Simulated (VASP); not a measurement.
# Bi2Te3 (Tellurobismuthite): molecular dynamics, part 2 of 5

Wanted: temperature, pressure and structure of Bi2Te3 (Tellurobismuthite) along a short trajectory. The start is a cell from a database of measured crystal structures.

VASP 6.6.1, plane waves and PAW; the level of theory is named at each step.

So far. Step 2 (Relax the host): The run ended after 19 ionic steps, 0.064 eV below its first step, once forces and stress met EDIFFG = -0.02. Step 2 (Relax the host): An edge changed by 4 % against the database cell. Without a dispersion term, weakly bound directions of a crystal swell by this much or more. The relaxed cell has a = 4.444, c = 31.824 Å (conventional setting).

### Step 3. Relax the host again, on a new basis

Level of this step: PBE; plane waves and PAW (Bi, Te) (VASP).

The volume changed by more than 5 %, so the plane waves of the start no longer fit; a second relaxation removes that error.

INCAR reads:

```
SYSTEM = Bi2Te3
PREC = Accurate
ENCUT = 350
EDIFF = 1E-06
NELM = 120
ISMEAR = 0
SIGMA = 0.1
LREAL = .FALSE.
ALGO = Normal
GGA = PE
NBANDS = 20
LORBIT = 11
LWAVE = .FALSE.
LCHARG = .FALSE.
KPAR = 4
LASPH = .TRUE.
IBRION = 2
NSW = 30
ISIF = 3
EDIFFG = -0.02
POTIM = 0.4
```

POSCAR reads:

```
Bi2Te3
1.0
    2.2222077307      1.2829922315     10.6079899234
   -2.2222077307      1.2829922315     10.6079899234
    0.0000000000     -2.5659844630     10.6079899234
Bi Te
2 3
Direct
    0.6023170123      0.6023170123      0.6023170123
    0.3976829877      0.3976829877      0.3976829877
    0.7852646832      0.7852646832      0.7852646832
    0.2147353168      0.2147353168      0.2147353168
    0.0000000000      0.0000000000      0.0000000000
```

KPOINTS reads:

```
Automatic mesh
0
Gamma
5 5 5
0 0 0
```

PAW data sets: Bi and Te (PBE family, release 64).

Run with:

```sh
$ mpirun -np 4 vasp_std
```

Output:

```text
[... set-up lines as in an earlier step ...]
 entering main loop
       N       E                     dE             d eps       ncg     rms          rms(c)
DAV:   1     0.104504889928E+03    0.10450E+03   -0.77996E+03   760   0.789E+02
DAV:   2    -0.970006958417E+01   -0.11420E+03   -0.11123E+03  1044   0.140E+02
DAV:   3    -0.184257446665E+02   -0.87257E+01   -0.86024E+01   892   0.426E+01
DAV:   4    -0.187094933722E+02   -0.28375E+00   -0.28332E+00  1088   0.852E+00
DAV:   5    -0.187120772735E+02   -0.25839E-02   -0.25837E-02   920   0.889E-01    0.738E+00
DAV:   6    -0.183754544309E+02    0.33662E+00   -0.82885E-01   820   0.395E+00    0.519E+00
DAV:   7    -0.183802133854E+02   -0.47590E-02   -0.26558E-01   828   0.253E+00    0.174E+00
DAV:   8    -0.183849867427E+02   -0.47734E-02   -0.36628E-02   856   0.934E-01    0.714E-01
DAV:   9    -0.183845014537E+02    0.48529E-03   -0.23642E-03   888   0.336E-01    0.361E-01
DAV:  10    -0.183847617616E+02   -0.26031E-03   -0.18161E-03   844   0.191E-01    0.920E-02
DAV:  11    -0.183847584433E+02    0.33182E-05   -0.15146E-04   844   0.640E-02    0.534E-02
DAV:  12    -0.183847644609E+02   -0.60176E-05   -0.24911E-05   944   0.261E-02    0.197E-02
DAV:  13    -0.183847664498E+02   -0.19889E-05   -0.55249E-06   792   0.118E-02    0.426E-03
DAV:  14    -0.183847671897E+02   -0.73988E-06   -0.66554E-07   424   0.461E-03
   1 F= -.18384767E+02 E0= -.18384766E+02  d E =-.183848E+02
 curvature:   0.00 expect dE= 0.000E+00 dE for cont linesearch  0.000E+00
 trial: gam= 0.00000 g(F)=  0.230E-04 g(S)=  0.208E-04 ort = 0.000E+00 (trialstep = 0.100E+01)
 search vector abs. value=  0.438E-04
 reached required accuracy - stopping structural energy minimisation
```

Wall time 2 min (4 MPI ranks of AMD EPYC 7R43, shared host); peak memory 2.6 GiB; 7.8 min of CPU time.

Parts of OUTCAR (step 3):

```text
  LATTYP: Found a trigonal (rhomboedric) cell.
 ALAT       =    10.9139235145
 COS(alpha) =     0.9170841624

The static configuration has the point symmetry D_3d.

 Found     19 irreducible k-points:

   dimension x,y,z NGX =    70 NGY =   70 NGZ =   70
   dimension x,y,z NGXF=   140 NGYF=  140 NGZF=  140

   ENCUT  =  350.0 eV  25.72 Ry    5.07 a.u.  16.65 16.65 16.65*2*pi/ulx,y,z

   NELECT =      28.0000    total number of electrons

 E-fermi :   4.9945

 k-point     1 :       0.0000    0.0000    0.0000
  band No.  band energies     occupation
    ...
     10       3.4251      2.00000
     11       3.4251      2.00000
     12       4.1175      2.00000
     13       4.1175      2.00000
     14       4.7559      1.99926
     15       5.2330      0.00074
     16       5.7880      0.00000
     17       5.7880      0.00000
     18       6.7873      0.00000
     19       6.9906      0.00000
    ...

 k-point     2 :       0.2000   -0.0000    0.0000
  band No.  band energies     occupation
    ...
     10       3.0913      2.00000
     11       3.5177      2.00000
     12       3.9480      2.00000
     13       4.0582      2.00000
     14       4.4017      2.00000
     15       5.9960      0.00000
     16       6.3279      0.00000
     17       6.4756      0.00000
     18       7.1472      0.00000
     19       7.2402      0.00000
    ...

  Total        0.0047783      0.0047783      0.0514640      0.0000000      0.0000000      0.0000000
  in kB        0.0421885      0.0421885      0.4543817      0.0000000      0.0000000      0.0000000
  external PRESSURE =       0.1795862 kB  Pullay stress =       0.0000000 kB

  energy-cutoff  :      350.00
  volume of cell :      181.47
      direct lattice vectors                 reciprocal lattice vectors
     2.222207731  1.282992231 10.607989923     0.225001467  0.129904658  0.031422855
    -2.222207731  1.282992231 10.607989923    -0.225001467  0.129904658  0.031422855
     0.000000000 -2.565984463 10.607989923     0.000000000 -0.259809315  0.031422855

 POSITION                                       TOTAL-FORCE (eV/Angst)
 -----------------------------------------------------------------------------------
      0.00000      0.00000     19.16812         0.000000      0.000000      0.017224
      0.00000      0.00000     12.65585         0.000000      0.000000     -0.017224
      0.00000      0.00000     24.99024         0.000000     -0.000000     -0.001362
      0.00000      0.00000      6.83373         0.000000     -0.000000      0.001362
      0.00000      0.00000      0.00000         0.000000     -0.000000     -0.000000
 -----------------------------------------------------------------------------------
    total drift:                                0.000000      0.000000      0.000000

  FREE ENERGIE OF THE ION-ELECTRON SYSTEM (eV)
  ---------------------------------------------------
  free  energy   TOTEN  =       -18.3847671897 eV

  energy  without entropy=      -18.3847641285  energy(sigma->0) =      -18.38476566

 total charge
# of ion       s       p       d       tot
------------------------------------------
    1        1.804   1.580   0.120   3.504
    2        1.804   1.580   0.120   3.504
    3        1.401   1.916   0.019   3.336
    4        1.401   1.916   0.019   3.336
    5        1.382   1.972   0.020   3.374
--------------------------------------------------
tot          7.793   8.963   0.299  17.056

[... 3 parts as in an earlier step ...]

[... 7 further parts left out ...]
```

CONTCAR:

```
Bi2Te3
   1.00000000000000
     2.2222077307000001    1.2829922315000000   10.6079899233999999
    -2.2222077307000001    1.2829922315000000   10.6079899233999999
     0.0000000000000000   -2.5659844629999999   10.6079899233999999
  Bi              Te
     2     3
Direct
     0.6023170122999986    0.6023170122999986    0.6023170122999986
     0.3976829877000014    0.3976829877000014    0.3976829877000014
     0.7852646831999976    0.7852646831999976    0.7852646831999976
     0.2147353168000024    0.2147353168000024    0.2147353168000024
     0.0000000000000000    0.0000000000000000    0.0000000000000000
```

Little changed from the start: no atom moved by 0.005 Å and no cell edge by 0.1 %.

This step gave:

| Property | Result |
| --- | --- |
| electronic cycles | 14 |

The start already met the threshold, so nothing moved.

### Step 4. Molecular dynamics, ensemble langevin, n steps 750

This step: molecular dynamics on a force field learned on the fly from PBE, most frames from the fitted field; plane waves and PAW (Bi, Te) (VASP 6.6.1).

System of this step: Bi2Te3 (Tellurobismuthite). The structure is trigonal, space group R-3m (No. 166). The conventional cell has a = 4.444 Å, b = 4.444 Å, c = 31.824 Å, α = 90.00°, β = 90.00°, γ = 120.00°. Nearest to Bi lie 6 Te at 3.09 to 3.28 Å. Nearest to Te lie 3 Bi at 3.09 Å. Te has 6 Bi at 3.28 Å nearest. Farther neighbours and most contacts between anions are not listed.

Few k-points, a looser threshold and, at fixed cell, a modest cutoff make many steps affordable, at some cost in the accuracy of forces and more in that of pressure. The electronic smearing is set to the highest ionic temperature of the stage, and to no less than 300 K.

INCAR reads:

```
SYSTEM = Bi2Te3
PREC = Normal
ENCUT = 220
EDIFF = 1E-04
NELM = 120
ISMEAR = -1
SIGMA = 0.0603
LREAL = Auto
ALGO = VeryFast
GGA = PE
NBANDS = 108
LWAVE = .FALSE.
LCHARG = .FALSE.
NCORE = 4
LASPH = .TRUE.
IBRION = 0
NSW = 750
POTIM = 2
TEBEG = 700
TEEND = 700
ISYM = 0
ISIF = 2
NELMIN = 4
MAXMIX = 40
NBLOCK = 1
RANDOM_SEED = 190650 0 0
NWRITE = 1
MDALGO = 3
LANGEVIN_GAMMA = 10 10
ML_LMLFF = .TRUE.
ML_MODE = train
```

POSCAR reads:

```
Bi2Te3
1.0
    2.2222077307      3.8489766945     31.8239697702
   -2.2222077307      1.2829922315     10.6079899234
    0.0000000000     -7.6979533890     31.8239697702
Bi Te
12 18
Direct
    0.3011585062      0.3011585062      0.2007723374
    0.3011585062      0.3011585062      0.5341056708
    0.3011585062      0.3011585061      0.8674390041
    0.8011585062      0.8011585061      0.2007723374
    0.8011585062      0.8011585062      0.5341056708
    0.8011585062      0.8011585062      0.8674390041
    0.1988414938      0.1988414938      0.1325609959
    0.1988414938      0.1988414938      0.4658943292
    0.1988414938      0.1988414938      0.7992276626
    0.6988414939      0.6988414939      0.1325609959
    0.6988414939      0.6988414938      0.4658943292
    0.6988414938      0.6988414938      0.7992276626
    0.3926323416      0.3926323416      0.2617548944
    0.3926323416      0.3926323416      0.5950882277
    0.3926323416      0.3926323416      0.9284215611
    0.8926323416      0.8926323416      0.2617548944
    0.8926323416      0.8926323416      0.5950882277
    0.8926323416      0.8926323416      0.9284215611
    0.1073676584      0.1073676584      0.0715784389
    0.1073676584      0.1073676584      0.4049117723
    0.1073676584      0.1073676584      0.7382451056
    0.6073676584      0.6073676584      0.0715784389
    0.6073676584      0.6073676584      0.4049117723
    0.6073676584      0.6073676584      0.7382451056
    0.0000000000      0.0000000000      0.0000000000
    0.0000000000      0.0000000000      0.3333333333
    0.0000000000      0.0000000000      0.6666666667
    0.5000000000      0.5000000000      0.0000000000
    0.5000000000      0.5000000000      0.3333333333
    0.5000000000      0.5000000000      0.6666666667
```

KPOINTS reads:

```
Automatic mesh
0
Gamma
1 1 1
0 0 0
```

Run with:

```sh
$ mpirun -np 4 vasp_gam
```

Output:

```text
[banner, memory and clock lines left out]
running    4 mpi-ranks, on    1 nodes
 distrk:  each k-point on    4 cores,    1 groups
 distr:  one band on    4 cores,    1 groups

 POSCAR found type information on POSCAR BiTe
 POSCAR found :  2 types and      30 ions
 LDA part: xc-table for (Slater+PW92), standard interpolation
 Machine learning feature enabled
 Passing communicator to machine learning
 Initializing machine learning...
 - Setting up shared memory
 - Starting setup for ML_MODE = train
 - No ML_AB file present, starting from scratch
 - Set file names and create output files
 - Determine present atom types
 - Setting up force field parameters
 - Estimating memory consumption
 - Allocating main work arrays
 - Preparing memory for new training data
 - Preparing spherical harmonics calculator
 Completed machine learning initialization
 POSCAR, INCAR and KPOINTS ok, starting setup
 FFT: planning ... GRIDC
 FFT: planning ... GRID_SOFT
 FFT: planning ... GRID
 WAVECAR not read
 entering main loop
       N       E                     dE             d eps       ncg     rms          rms(c)
RMM:   1     0.139845402342E+04    0.13985E+04   -0.30463E+04   108   0.562E+02
RMM:   2     0.502282932473E+03   -0.89617E+03   -0.91781E+03   108   0.150E+02
RMM:   3     0.134588141708E+03   -0.36769E+03   -0.41893E+03   108   0.874E+01
RMM:   4     0.213358981299E+02   -0.11325E+03   -0.15069E+03   108   0.689E+01
RMM:   5    -0.453321185592E+02   -0.66668E+02   -0.57276E+02   108   0.369E+01
RMM:   6    -0.780691620807E+02   -0.32737E+02   -0.24301E+02   108   0.271E+01
RMM:   7    -0.929625063468E+02   -0.14893E+02   -0.11680E+02   108   0.155E+01
RMM:   8    -0.100338271937E+03   -0.73758E+01   -0.57069E+01   108   0.115E+01
RMM:   9    -0.105898791246E+03   -0.55605E+01   -0.52716E+01   274   0.699E+00
RMM:  10    -0.107017912647E+03   -0.11191E+01   -0.10435E+01   284   0.241E+00
RMM:  11    -0.107834723332E+03   -0.81681E+00   -0.42302E+00   288   0.816E-01
RMM:  12    -0.108040998198E+03   -0.20627E+00   -0.14230E+00   257   0.326E-01    0.179E+01
RMM:  13    -0.105598117756E+03    0.24429E+01   -0.79191E+00   349   0.346E+00    0.112E+01
RMM:  14    -0.105546479801E+03    0.51638E-01   -0.10231E+00   248   0.137E+00    0.467E+00
RMM:  15    -0.105586206031E+03   -0.39726E-01   -0.27108E-01   230   0.825E-01    0.426E-01
RMM:  16    -0.105582911247E+03    0.32948E-02   -0.66261E-02   223   0.383E-01    0.284E-01
RMM:  17    -0.105583991831E+03   -0.10806E-02   -0.15368E-02   257   0.190E-01    0.164E-01
RMM:  18    -0.105583941936E+03    0.49894E-04   -0.23077E-03   234   0.732E-02    0.135E-01
RMM:  19    -0.105583926567E+03    0.15369E-04   -0.79115E-04   198   0.534E-02
      1 T=   704. E= -.10285432E+03 F= -.10558393E+03 E0= -.10556825E+03  EK= 0.27296E+01 SP= 0.00E+00 SK= 0.00E+00
 bond charge predicted
       N       E                     dE             d eps       ncg     rms          rms(c)
RMM:   1    -0.105600176045E+03   -0.16234E-01   -0.64302E-01   216   0.140E+00    0.638E-01
RMM:   2    -0.105603599179E+03   -0.34231E-02   -0.43343E-02   216   0.394E-01    0.795E-02
RMM:   3    -0.105604354780E+03   -0.75560E-03   -0.83302E-03   229   0.173E-01    0.206E-01
RMM:   4    -0.105604486135E+03   -0.13135E-03   -0.21704E-03   246   0.816E-02    0.217E-01
RMM:   5    -0.105604469439E+03    0.16696E-04   -0.21489E-04   142   0.306E-02
      2 T=   697. E= -.10290028E+03 F= -.10560447E+03 E0= -.10558870E+03  EK= 0.27042E+01 SP= 0.00E+00 SK= 0.00E+00
[... from here on, the cycles between the ionic steps are left out ...]
     13 T=   666. E= -.10293433E+03 F= -.10551565E+03 E0= -.10549917E+03  EK= 0.25813E+01 SP= 0.00E+00 SK= 0.00E+00
     25 T=   612. E= -.10283162E+03 F= -.10520565E+03 E0= -.10520565E+03  EK= 0.23740E+01 SP= 0.00E+00 SK= 0.00E+00
     37 T=   906. E= -.10289656E+03 F= -.10641118E+03 E0= -.10641118E+03  EK= 0.35146E+01 SP= 0.00E+00 SK= 0.00E+00
     49 T=   784. E= -.10102591E+03 F= -.10406782E+03 E0= -.10406782E+03  EK= 0.30419E+01 SP= 0.00E+00 SK= 0.00E+00
     61 T=   730. E= -.10089609E+03 F= -.10372679E+03 E0= -.10372679E+03  EK= 0.28307E+01 SP= 0.00E+00 SK= 0.00E+00
     73 T=   593. E= -.10162703E+03 F= -.10392649E+03 E0= -.10392649E+03  EK= 0.22995E+01 SP= 0.00E+00 SK= 0.00E+00
     85 T=   646. E= -.10179903E+03 F= -.10430305E+03 E0= -.10430305E+03  EK= 0.25040E+01 SP= 0.00E+00 SK= 0.00E+00
     97 T=   587. E= -.10200932E+03 F= -.10428649E+03 E0= -.10428649E+03  EK= 0.22772E+01 SP= 0.00E+00 SK= 0.00E+00
    109 T=   669. E= -.10121407E+03 F= -.10380685E+03 E0= -.10380685E+03  EK= 0.25928E+01 SP= 0.00E+00 SK= 0.00E+00
    121 T=   821. E= -.10048096E+03 F= -.10366340E+03 E0= -.10366340E+03  EK= 0.31824E+01 SP= 0.00E+00 SK= 0.00E+00
    133 T=   800. E= -.10075310E+03 F= -.10385568E+03 E0= -.10385568E+03  EK= 0.31026E+01 SP= 0.00E+00 SK= 0.00E+00
    145 T=   735. E= -.10129871E+03 F= -.10414777E+03 E0= -.10414777E+03  EK= 0.28491E+01 SP= 0.00E+00 SK= 0.00E+00
    157 T=   843. E= -.10119941E+03 F= -.10446746E+03 E0= -.10446746E+03  EK= 0.32681E+01 SP= 0.00E+00 SK= 0.00E+00
    169 T=   777. E= -.10170733E+03 F= -.10472088E+03 E0= -.10472088E+03  EK= 0.30135E+01 SP= 0.00E+00 SK= 0.00E+00
    181 T=   827. E= -.10140268E+03 F= -.10460880E+03 E0= -.10460880E+03  EK= 0.32061E+01 SP= 0.00E+00 SK= 0.00E+00
    193 T=   599. E= -.10192074E+03 F= -.10424420E+03 E0= -.10424420E+03  EK= 0.23235E+01 SP= 0.00E+00 SK= 0.00E+00
    205 T=   595. E= -.10176012E+03 F= -.10406755E+03 E0= -.10406755E+03  EK= 0.23074E+01 SP= 0.00E+00 SK= 0.00E+00
    217 T=   707. E= -.10098071E+03 F= -.10372326E+03 E0= -.10372326E+03  EK= 0.27425E+01 SP= 0.00E+00 SK= 0.00E+00
    229 T=   673. E= -.10142690E+03 F= -.10403716E+03 E0= -.10403716E+03  EK= 0.26103E+01 SP= 0.00E+00 SK= 0.00E+00
    241 T=   624. E= -.10151316E+03 F= -.10393469E+03 E0= -.10393469E+03  EK= 0.24215E+01 SP= 0.00E+00 SK= 0.00E+00
    253 T=   809. E= -.10078305E+03 F= -.10392159E+03 E0= -.10392159E+03  EK= 0.31385E+01 SP= 0.00E+00 SK= 0.00E+00
    265 T=   754. E= -.10079055E+03 F= -.10371579E+03 E0= -.10371579E+03  EK= 0.29252E+01 SP= 0.00E+00 SK= 0.00E+00
    277 T=   803. E= -.10037070E+03 F= -.10348363E+03 E0= -.10348363E+03  EK= 0.31129E+01 SP= 0.00E+00 SK= 0.00E+00
    289 T=   774. E= -.10054802E+03 F= -.10354904E+03 E0= -.10354904E+03  EK= 0.30010E+01 SP= 0.00E+00 SK= 0.00E+00
    301 T=   747. E= -.10086130E+03 F= -.10375715E+03 E0= -.10375715E+03  EK= 0.28959E+01 SP= 0.00E+00 SK= 0.00E+00
    313 T=   747. E= -.10086577E+03 F= -.10376245E+03 E0= -.10376245E+03  EK= 0.28967E+01 SP= 0.00E+00 SK= 0.00E+00
    325 T=   661. E= -.10121813E+03 F= -.10377948E+03 E0= -.10377948E+03  EK= 0.25614E+01 SP= 0.00E+00 SK= 0.00E+00
    337 T=   755. E= -.10098392E+03 F= -.10391298E+03 E0= -.10391298E+03  EK= 0.29291E+01 SP= 0.00E+00 SK= 0.00E+00
    349 T=   674. E= -.10122684E+03 F= -.10384093E+03 E0= -.10384093E+03  EK= 0.26141E+01 SP= 0.00E+00 SK= 0.00E+00
    361 T=   670. E= -.10110699E+03 F= -.10370344E+03 E0= -.10370344E+03  EK= 0.25964E+01 SP= 0.00E+00 SK= 0.00E+00
    373 T=   632. E= -.10112931E+03 F= -.10358084E+03 E0= -.10358084E+03  EK= 0.24515E+01 SP= 0.00E+00 SK= 0.00E+00
    385 T=   835. E= -.10050595E+03 F= -.10374314E+03 E0= -.10374314E+03  EK= 0.32372E+01 SP= 0.00E+00 SK= 0.00E+00
    397 T=   783. E= -.10083169E+03 F= -.10386931E+03 E0= -.10386931E+03  EK= 0.30376E+01 SP= 0.00E+00 SK= 0.00E+00
    409 T=   690. E= -.10123493E+03 F= -.10391131E+03 E0= -.10391131E+03  EK= 0.26764E+01 SP= 0.00E+00 SK= 0.00E+00
    421 T=   711. E= -.10106852E+03 F= -.10382501E+03 E0= -.10382501E+03  EK= 0.27565E+01 SP= 0.00E+00 SK= 0.00E+00
    433 T=   797. E= -.10076309E+03 F= -.10385512E+03 E0= -.10385512E+03  EK= 0.30920E+01 SP= 0.00E+00 SK= 0.00E+00
    445 T=   610. E= -.10176650E+03 F= -.10413125E+03 E0= -.10413125E+03  EK= 0.23648E+01 SP= 0.00E+00 SK= 0.00E+00
    457 T=   642. E= -.10185951E+03 F= -.10434716E+03 E0= -.10434716E+03  EK= 0.24876E+01 SP= 0.00E+00 SK= 0.00E+00
    469 T=   551. E= -.10219669E+03 F= -.10433307E+03 E0= -.10433307E+03  EK= 0.21364E+01 SP= 0.00E+00 SK= 0.00E+00
    481 T=   538. E= -.10224705E+03 F= -.10433385E+03 E0= -.10433385E+03  EK= 0.20868E+01 SP= 0.00E+00 SK= 0.00E+00
    493 T=   663. E= -.99326419E+02 F= -.10189785E+03 E0= -.10189785E+03  EK= 0.25714E+01 SP= 0.00E+00 SK= 0.00E+00
    505 T=   721. E= -.99463199E+02 F= -.10225989E+03 E0= -.10225989E+03  EK= 0.27967E+01 SP= 0.00E+00 SK= 0.00E+00
    517 T=   806. E= -.99750457E+02 F= -.10287730E+03 E0= -.10287730E+03  EK= 0.31268E+01 SP= 0.00E+00 SK= 0.00E+00
    529 T=   926. E= -.99760733E+02 F= -.10335327E+03 E0= -.10335327E+03  EK= 0.35925E+01 SP= 0.00E+00 SK= 0.00E+00
    541 T=   887. E= -.99989070E+02 F= -.10342808E+03 E0= -.10342808E+03  EK= 0.34390E+01 SP= 0.00E+00 SK= 0.00E+00
    554 T=   675. E= -.10073492E+03 F= -.10335116E+03 E0= -.10335116E+03  EK= 0.26162E+01 SP= 0.00E+00 SK= 0.00E+00
    566 T=   647. E= -.10093289E+03 F= -.10344066E+03 E0= -.10344066E+03  EK= 0.25078E+01 SP= 0.00E+00 SK= 0.00E+00
    578 T=   833. E= -.10058949E+03 F= -.10381855E+03 E0= -.10381855E+03  EK= 0.32291E+01 SP= 0.00E+00 SK= 0.00E+00
    590 T=   855. E= -.10074542E+03 F= -.10406071E+03 E0= -.10406071E+03  EK= 0.33153E+01 SP= 0.00E+00 SK= 0.00E+00
    602 T=   778. E= -.10088288E+03 F= -.10389865E+03 E0= -.10389865E+03  EK= 0.30158E+01 SP= 0.00E+00 SK= 0.00E+00
    614 T=   483. E= -.10156084E+03 F= -.10343224E+03 E0= -.10343224E+03  EK= 0.18714E+01 SP= 0.00E+00 SK= 0.00E+00
    626 T=   656. E= -.10078636E+03 F= -.10332875E+03 E0= -.10332875E+03  EK= 0.25424E+01 SP= 0.00E+00 SK= 0.00E+00
    638 T=   731. E= -.10059143E+03 F= -.10342694E+03 E0= -.10342694E+03  EK= 0.28355E+01 SP= 0.00E+00 SK= 0.00E+00
    650 T=   746. E= -.10046997E+03 F= -.10336285E+03 E0= -.10336285E+03  EK= 0.28929E+01 SP= 0.00E+00 SK= 0.00E+00
    662 T=   707. E= -.10057053E+03 F= -.10331128E+03 E0= -.10331128E+03  EK= 0.27408E+01 SP= 0.00E+00 SK= 0.00E+00
    674 T=   837. E= -.10026098E+03 F= -.10350862E+03 E0= -.10350862E+03  EK= 0.32476E+01 SP= 0.00E+00 SK= 0.00E+00
    686 T=   779. E= -.10068748E+03 F= -.10370878E+03 E0= -.10370878E+03  EK= 0.30213E+01 SP= 0.00E+00 SK= 0.00E+00
    698 T=   681. E= -.10091774E+03 F= -.10356047E+03 E0= -.10356047E+03  EK= 0.26427E+01 SP= 0.00E+00 SK= 0.00E+00
    710 T=   638. E= -.10116063E+03 F= -.10363415E+03 E0= -.10363415E+03  EK= 0.24735E+01 SP= 0.00E+00 SK= 0.00E+00
    722 T=   741. E= -.10113880E+03 F= -.10401278E+03 E0= -.10401278E+03  EK= 0.28740E+01 SP= 0.00E+00 SK= 0.00E+00
    734 T=   642. E= -.10167478E+03 F= -.10416525E+03 E0= -.10416525E+03  EK= 0.24905E+01 SP= 0.00E+00 SK= 0.00E+00
    746 T=   551. E= -.10202308E+03 F= -.10415829E+03 E0= -.10415829E+03  EK= 0.21352E+01 SP= 0.00E+00 SK= 0.00E+00
    749 T=   522. E= -.10209832E+03 F= -.10412190E+03 E0= -.10412190E+03  EK= 0.20236E+01 SP= 0.00E+00 SK= 0.00E+00
    750 T=   513. E= -.10212026E+03 F= -.10410953E+03 E0= -.10410953E+03  EK= 0.19893E+01 SP= 0.00E+00 SK= 0.00E+00
```

Elapsed: 20 min, on 4 MPI ranks; peak memory 4.4 GiB; 77 min of CPU time.

(Part 2 of 5 ends here.)

[Lines on the potential files, build, host, timing and source positions are cut from VASP's logs without a mark.]

[Logs are printed without paths, hosts, clocks, repeated set-up lines and the standing remarks that a program may print on its own settings, such as how far it seeks lower states.]

[Hosts, paths, dates, database ids (printed as entryN), source tags and the programs' standing remarks are cut or masked in the printed files.]

[Runs that stopped without an error message from VASP are left out.]
